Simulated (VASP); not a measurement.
# The (1 0 0) face of Sc3In in VASP

How does the (1 0 0) face of Sc3In behave as a surface? The start is a computed cell from the Materials Project.

Method: PBE; plane waves and PAW (Sc_sv, In), in VASP 6.6.1.

**1. Starting point**

The cell holds 14 atoms: 11 Sc and 3 In. Its edges and angles: a = 4.530 Å, b = 4.530 Å, c = 28.591 Å, α = 90.0°, β = 90.0°, γ = 90.0°. It derives from Sc3In. The (1 0 0) slab of Sc3In, cut from the database cell. Vacuum lies along c.

As a file:

```
Sc In
1.0
     4.53041    0.00000    0.00000
     0.00000    4.53041    0.00000
     0.00000    0.00000   28.59123
Sc In
11 3
Direct
  0.50000 0.00000 0.26232
  0.00000 0.50000 0.26232
  0.50000 0.50000 0.34155
  0.50000 0.00000 0.42077
  0.00000 0.50000 0.42077
  0.50000 0.50000 0.50000
  0.50000 0.00000 0.57923
  0.00000 0.50000 0.57923
  0.50000 0.50000 0.65845
  0.50000 0.00000 0.73768
  0.00000 0.50000 0.73768
  0.00000 0.00000 0.34155
  0.00000 0.00000 0.50000
  0.00000 0.00000 0.65845
```

**2. Surface relaxation**

The free atoms relax, while those held by selective dynamics keep their cut positions.

Input file INCAR:

```
SYSTEM = Sc11In3
PREC = Normal
ENCUT = 300
EDIFF = 1E-05
NELM = 120
ISMEAR = 0
SIGMA = 0.05
LREAL = Auto
ALGO = Fast
GGA = PE
NBANDS = 80
LORBIT = 11
LWAVE = .FALSE.
LCHARG = .FALSE.
KPAR = 2
NCORE = 2
IBRION = 2
NSW = 40
ISIF = 2
EDIFFG = -0.03
POTIM = 0.4
MAXMIX = 40
IDIPOL = 3
LDIPOL = .TRUE.
DIPOL = 0.5 0.5 0.5
```

Input file POSCAR:

```
Sc11In3
1.0
    4.5304088233      0.0000000000      0.0000000000
    0.0000000000      4.5304088233      0.0000000000
    0.0000000000      0.0000000000     28.5912264699
Sc In
11 3
Selective dynamics
Direct
    0.5000000000      0.0000000000      0.2623182300  F F F
    0.0000000000      0.5000000000      0.2623182300  F F F
    0.5000000000      0.5000000000      0.3415454900  F F F
    0.5000000000      0.0000000000      0.4207727400  F F F
    0.0000000000      0.5000000000      0.4207727400  F F F
    0.5000000000      0.5000000000      0.5000000000  T T T
    0.5000000000      0.0000000000      0.5792272600  T T T
    0.0000000000      0.5000000000      0.5792272600  T T T
    0.5000000000      0.5000000000      0.6584545100  T T T
    0.5000000000      0.0000000000      0.7376817700  T T T
    0.0000000000      0.5000000000      0.7376817700  T T T
    0.0000000000      0.0000000000      0.3415454900  F F F
    0.0000000000      0.0000000000      0.5000000000  T T T
    0.0000000000      0.0000000000      0.6584545100  T T T
```

Input file KPOINTS:

```
Automatic mesh
0
Gamma
4 4 1
0 0 0
```

The projector-augmented-wave data sets are Sc_sv and In (PBE family, release 64).

Command:

```
$ mpirun -np 4 vasp_std
```

The log of the run:

```text
[banner, memory and clock lines left out]
running    4 mpi-ranks, on    1 nodes
 distrk:  each k-point on    2 cores,    2 groups
 distr:  one band on    2 cores,    1 groups

 POSCAR found type information on POSCAR ScIn
 POSCAR found :  2 types and      14 ions
 LDA part: xc-table for (Slater+PW92), standard interpolation
 POSCAR, INCAR and KPOINTS ok, starting setup
 FFT: planning ... GRIDC
 FFT: planning ... GRID_SOFT
 FFT: planning ... GRID
 WAVECAR not read
 entering main loop
       N       E                     dE             d eps       ncg     rms          rms(c)
DAV:   1     0.196637780209E+04    0.19664E+04   -0.49078E+04  1304   0.982E+02
DAV:   2     0.840152160239E+02   -0.18824E+04   -0.18579E+04  1232   0.579E+02
DAV:   3    -0.784708042452E+02   -0.16249E+03   -0.15641E+03  1640   0.222E+02
DAV:   4    -0.888568413369E+02   -0.10386E+02   -0.98066E+01  1560   0.473E+01
DAV:   5    -0.894613290223E+02   -0.60449E+00   -0.56843E+00  1568   0.998E+00    0.204E+01
RMM:   6    -0.126765642031E+03   -0.37304E+02   -0.17959E+02  1213   0.412E+01    0.198E+01
RMM:   7    -0.793890904267E+02    0.47377E+02   -0.18155E+01  1075   0.277E+01    0.100E+01
RMM:   8    -0.162214838986E+03   -0.82826E+02   -0.89344E+01  1256   0.259E+01    0.229E+01
RMM:   9    -0.779334240378E+02    0.84281E+02   -0.77010E+00  1130   0.141E+01    0.795E+00
RMM:  10    -0.777811523955E+02    0.15227E+00   -0.56781E+00  1211   0.601E+00    0.801E+00
RMM:  11    -0.777301632132E+02    0.50989E-01   -0.19640E+00  1184   0.495E+00    0.740E+00
RMM:  12    -0.762871621017E+02    0.14430E+01   -0.15330E+00  1224   0.402E+00    0.372E+00
RMM:  13    -0.761905967336E+02    0.96565E-01   -0.59417E-01  1191   0.263E+00    0.364E+00
RMM:  14    -0.760172860801E+02    0.17331E+00   -0.29414E-01  1218   0.199E+00    0.205E+00
RMM:  15    -0.761351708485E+02   -0.11788E+00   -0.12069E-01  1231   0.109E+00    0.337E+00
RMM:  16    -0.760419487998E+02    0.93222E-01   -0.51829E-02  1303   0.683E-01    0.259E+00
RMM:  17    -0.759812159525E+02    0.60733E-01   -0.58245E-02  1314   0.775E-01    0.143E+00
RMM:  18    -0.760243699117E+02   -0.43154E-01   -0.56516E-02  1315   0.556E-01    0.243E+00
RMM:  19    -0.759697556431E+02    0.54614E-01   -0.15902E-02  1274   0.484E-01    0.157E+00
RMM:  20    -0.759434828506E+02    0.26273E-01   -0.15256E-02  1323   0.409E-01    0.365E-01
RMM:  21    -0.759448061642E+02   -0.13233E-02   -0.10032E-02  1374   0.262E-01    0.383E-01
RMM:  22    -0.759436407770E+02    0.11654E-02   -0.27880E-03  1150   0.153E-01    0.988E-02
RMM:  23    -0.759444642235E+02   -0.82345E-03   -0.16596E-03  1141   0.129E-01    0.313E-01
RMM:  24    -0.759434807369E+02    0.98349E-03   -0.12208E-03  1122   0.995E-02    0.109E-01
RMM:  25    -0.759433427905E+02    0.13795E-03   -0.53990E-04   994   0.732E-02    0.602E-02
RMM:  26    -0.759434028385E+02   -0.60048E-04   -0.28893E-04   838   0.456E-02    0.265E-02
RMM:  27    -0.759435350260E+02   -0.13219E-03   -0.17734E-04   801   0.300E-02    0.425E-02
RMM:  28    -0.759436310847E+02   -0.96059E-04   -0.11208E-04   718   0.258E-02    0.144E-02
RMM:  29    -0.759437862948E+02   -0.15521E-03   -0.71298E-05   739   0.211E-02    0.319E-02
RMM:  30    -0.759438444849E+02   -0.58190E-04   -0.37246E-05   632   0.180E-02    0.615E-03
RMM:  31    -0.759438950729E+02   -0.50588E-04   -0.18668E-05   605   0.138E-02    0.319E-03
RMM:  32    -0.759439457406E+02   -0.50668E-04   -0.13230E-05   593   0.116E-02    0.121E-02
RMM:  33    -0.759439699853E+02   -0.24245E-04   -0.92501E-06   572   0.116E-02    0.787E-03
RMM:  34    -0.759439792552E+02   -0.92699E-05   -0.61751E-06   486   0.724E-03
   1 F= -.75943979E+02 E0= -.75911629E+02  d E =-.759440E+02
 curvature:   0.00 expect dE= 0.000E+00 dE for cont linesearch  0.000E+00
 trial: gam= 0.00000 g(F)=  0.347E-02 g(S)=  0.000E+00 ort = 0.000E+00 (trialstep = 0.100E+01)
 search vector abs. value=  0.347E-02
 bond charge predicted
       N       E                     dE             d eps       ncg     rms          rms(c)
DAV:   1    -0.759445183371E+02   -0.54835E-03   -0.56727E-01  1344   0.722E+00    0.207E-01
RMM:   2    -0.759467724016E+02   -0.22541E-02   -0.28447E-02  1255   0.799E-01    0.125E-01
RMM:   3    -0.759473846574E+02   -0.61226E-03   -0.24914E-03  1258   0.252E-01    0.235E-01
RMM:   4    -0.759469557720E+02    0.42889E-03   -0.37704E-04  1085   0.907E-02    0.107E-01
RMM:   5    -0.759469211944E+02    0.34578E-04   -0.11210E-04   847   0.480E-02    0.671E-02
RMM:   6    -0.759469255911E+02   -0.43967E-05   -0.71825E-05   808   0.377E-02
   2 F= -.75946926E+02 E0= -.75914444E+02  d E =-.294634E-02
[...]
3 F= -.75950319E+02 E0= -.75917614E+02  d E =-.633967E-02
 curvature:  -1.67 expect dE=-0.159E-03 dE for cont linesearch -0.115E-04
 ZBRENT: extrapolating
 opt :   3.4949  next Energy=   -75.950331 (dE=-0.635E-02)
 bond charge predicted
       N       E                     dE             d eps       ncg     rms          rms(c)
DAV:   1    -0.759503105917E+02    0.30337E-05   -0.14479E-02  1384   0.106E+00    0.341E-02
RMM:   2    -0.759503474343E+02   -0.36843E-04   -0.55706E-04  1047   0.107E-01    0.103E-02
RMM:   3    -0.759503578459E+02   -0.10412E-04   -0.78011E-05   799   0.528E-02    0.619E-03
RMM:   4    -0.759503609693E+02   -0.31234E-05   -0.27019E-05   569   0.275E-02
   4 F= -.75950361E+02 E0= -.75917649E+02  d E =-.638171E-02
 curvature:  -1.78 expect dE=-0.178E-03 dE for cont linesearch -0.413E-06
 trial: gam= 0.02054 g(F)=  0.997E-04 g(S)=  0.000E+00 ort = 0.284E-04 (trialstep = 0.150E+01)
 search vector abs. value=  0.102E-03
 reached required accuracy - stopping structural energy minimisation
```

It took 41 s on 4 MPI ranks of Intel Xeon 6975P-C (Granite Rapids), shared host; peak memory 0.77 GiB; 2.7 min of CPU time.

Lines that name or quote the potential files are left out of all logs, and their timing lines are given in words.

OUTCAR, selected parts (step 2):

```text
ion  position               nearest neighbor table
   1  0.500  0.000  0.262-   2 3.20   2 3.20   2 3.20   2 3.20   3 3.20  12 3.20  12 3.20   3 3.20

  LATTYP: Found a simple tetragonal cell.
 ALAT       =     4.5304088233
 C/A-ratio  =     6.3109594708

 Subroutine GETGRP returns: Found 16 space group operations
 (whereof 16 operations were pure point group operations)

The static configuration has the point symmetry D_4h.

 Found      6 irreducible k-points:

   k-points           NKPTS =      6   k-points in BZ     NKDIM =      6   number of bands    NBANDS=     80

   dimension x,y,z NGX =    20 NGY =   20 NGZ =  126
   dimension x,y,z NGXF=    40 NGYF=   40 NGZF=  252

   ENCUT  =  300.0 eV  22.05 Ry    4.70 a.u.   6.40  6.40 40.38*2*pi/ulx,y,z

   NELECT =     130.0000    total number of electrons

 k-points in reciprocal lattice and weights: Automatic mesh
   0.00000000  0.00000000  0.00000000       0.062
   0.25000000  0.00000000  0.00000000       0.250
   0.50000000  0.00000000  0.00000000       0.125
   0.25000000  0.25000000  0.00000000       0.250
   0.50000000  0.25000000  0.00000000       0.250
   0.50000000  0.50000000  0.00000000       0.062

 dipolmoment           0.000000      0.000000     -0.000266 electrons x Angstroem

 average (electrostatic) potential at core
       1 -50.3667       2 -50.3667       3 -49.8768       4 -50.0412       5 -50.0412
       6 -50.0048       7 -50.0531       8 -50.0531       9 -49.8656      10 -50.3306
      11 -50.3306      12 -40.5677      13 -40.6188      14 -40.5603

 E-fermi :   1.1341

 k-point     1 :       0.0000    0.0000    0.0000
  band No.  band energies     occupation
    ...
     65       0.9375      2.00000
     66       0.9759      1.99999
     67       0.9759      1.99999
     68       1.0347      1.99506
     69       1.1179      1.35450
     70       1.2310      0.00615
     71       1.2469      0.00143
     72       1.2633      0.00026
     73       1.7034      0.00000
     74       1.7034      0.00000
    ...

 k-point     2 :       0.2500    0.0000    0.0000
  band No.  band energies     occupation
    ...
     62       0.8173      2.00000
     63       1.0036      1.99978
     64       1.0541      1.97646
     65       1.1494      0.66643
     66       1.1507      0.63964
     67       1.1880      0.12764
     68       1.3415      0.00000
     69       1.3959      0.00000
     70       1.4089      0.00000
     71       1.4132      0.00000
    ...

 k-point     3 :       0.5000    0.0000    0.0000
  band No.  band energies     occupation
    ...
     58       0.2035      2.00000
     59       0.2729      2.00000
     60       0.2867      2.00000
     61       0.8279      2.00000
     62       0.9264      2.00000
     63       1.1637      0.40321
     64       1.2010      0.05876
     65       1.2094      0.03329
     66       1.2877      0.00001
     67       1.3092      0.00000
    ...

  Total       -3.2743945     -3.2743945     -0.8142596      0.0000000      0.0000000      0.0000000
  in kB       -8.9399278     -8.9399278     -2.2231354      0.0000000      0.0000000      0.0000000
  external PRESSURE =      -6.7009970 kB  Pullay stress =       0.0000000 kB

  energy-cutoff  :      300.00
  volume of cell :      586.82
      direct lattice vectors                 reciprocal lattice vectors
     4.530408823  0.000000000  0.000000000     0.220730631  0.000000000  0.000000000
     0.000000000  4.530408823  0.000000000     0.000000000  0.220730631  0.000000000
     0.000000000  0.000000000 28.591226470     0.000000000  0.000000000  0.034975764

 POSITION                                       TOTAL-FORCE (eV/Angst)
 -----------------------------------------------------------------------------------
      2.26520      0.00000      7.50000         0.000000      0.000000      0.100750
      0.00000      2.26520      7.50000        -0.000000      0.000000      0.100750
      2.26520      2.26520      9.76520         0.000000     -0.000000     -0.208108
      2.26520      0.00000     12.03041        -0.000000      0.000000      0.061960
      0.00000      2.26520     12.03041        -0.000000      0.000000      0.061960
      2.26520      2.26520     14.29562        -0.000000      0.000000     -0.022771
      2.26520      4.53041     16.55241        -0.000000      0.000000      0.022733
      0.00000      2.26520     16.55241        -0.000000      0.000000      0.022733
      2.26520      2.26520     18.85329        -0.000000     -0.000000     -0.009564
      2.26520      0.00000     21.07768        -0.000000     -0.000000     -0.006226
      0.00000      2.26520     21.07768        -0.000000     -0.000000     -0.006226
      0.00000      0.00000      9.76520        -0.000000      0.000000     -0.145138
      0.00000      0.00000     14.29563         0.000000      0.000000     -0.002123
      0.00000      0.00000     18.84563        -0.000000      0.000000      0.029270
 -----------------------------------------------------------------------------------
    total drift:                               -0.000000      0.000000      0.014017

  FREE ENERGIE OF THE ION-ELECTRON SYSTEM (eV)
  ---------------------------------------------------
  free  energy   TOTEN  =       -75.9503609693 eV

  energy  without entropy=      -75.8849377797  energy(sigma->0) =      -75.91764937

 reached required accuracy - stopping structural energy minimisation

 vacuum level on the upper side and lower side of the slab         4.283         4.279

 total charge
# of ion       s       p       d       tot
------------------------------------------
    1        2.259   6.059   1.013   9.331
    2        2.259   6.059   1.013   9.331
    3        2.251   6.101   1.048   9.400
    4        2.253   6.100   1.040   9.394
    5        2.253   6.100   1.040   9.394
    6        2.252   6.101   1.046   9.399
    7        2.253   6.099   1.037   9.389
    8        2.253   6.099   1.037   9.389
    9        2.252   6.101   1.050   9.403
   10        2.259   6.061   1.019   9.340
   11        2.259   6.061   1.019   9.340
   12        1.239   1.593   0.100   2.932
   13        1.242   1.608   0.098   2.949
   14        1.239   1.595   0.101   2.935
--------------------------------------------------
tot         28.522  71.738  11.664 111.924

[... 3 further parts left out ...]
```

The data set In keeps the semicore shell frozen, which is cheaper and a little less accurate. The run keeps the 8 symmetry operations of its start, so it cannot find a distortion of lower symmetry.

Step by step:

| step | energy less that of the first step (eV) | largest force (eV/Å) |
| --- | --- | --- |
| 1 | 0.0000 | 0.2022 |
| 2 | -0.0029 | 0.1373 |
| 3 | -0.0063 | 0.0318 |
| 4 | -0.0064 | 0.0293 |

The atoms that moved most (Å):

| atom | dx | dy | dz | length |
| --- | --- | --- | --- | --- |
| Sc9 | 0.000 | 0.000 | 0.027 | 0.027 |
| In14 | 0.000 | 0.000 | 0.020 | 0.020 |
| Sc10 | 0.000 | 0.000 | -0.014 | 0.014 |
| Sc11 | 0.000 | 0.000 | -0.014 | 0.014 |
| Sc7 | 0.000 | 0.000 | -0.008 | 0.008 |
| Sc8 | 0.000 | 0.000 | -0.008 | 0.008 |

The relaxed structure:

```
Sc In
1.0
     4.53041    0.00000    0.00000
     0.00000    4.53041    0.00000
     0.00000    0.00000   28.59123
Sc In
11 3
Direct
  0.50000 0.00000 0.26232
  0.00000 0.50000 0.26232
  0.50000 0.50000 0.34155
  0.50000 0.00000 0.42077
  0.00000 0.50000 0.42077
  0.50000 0.50000 0.50000
  0.50000 0.00000 0.57893
  0.00000 0.50000 0.57893
  0.50000 0.50000 0.65941
  0.50000 0.00000 0.73721
  0.00000 0.50000 0.73721
  0.00000 0.00000 0.34155
  0.00000 0.00000 0.50000
  0.00000 0.00000 0.65914
```

This step gave:

```yaml
electronic_cycles: 51
electrons: 130
free_energy_toten: -75.9504 eV
energy_at_zero_smearing: -75.9176 eV
fermi_energy: 1.134 eV
labelled_metallic_from_the_levels_on_this_mesh: yes
dipole_moment: 0, 0, -2.66e-4 e·Å
```

The run ended after 4 ionic steps, 0.006 eV below its first step, once the forces on the free atoms met EDIFFG = -0.03.

Only the dipole across the slab is computed (IDIPOL = 3); zeros along the plane are no results.

(Part 1 of 3 ends here.)

[Lines on the potential files, build, host, timing and source positions are cut from VASP's logs without a mark.]

[Logs are printed without paths, hosts, clocks, repeated set-up lines and the standing remarks that a program may print on its own settings, such as how far it seeks lower states.]

[Hosts, paths, dates, database ids (printed as entryN), source tags and the programs' standing remarks are cut or masked in the printed files.]

[In band tables of VASP the shares of atoms and orbitals are scaled to a sum of 1 inside the atoms' spheres.]

[Runs that stopped without an error message from VASP are left out.]
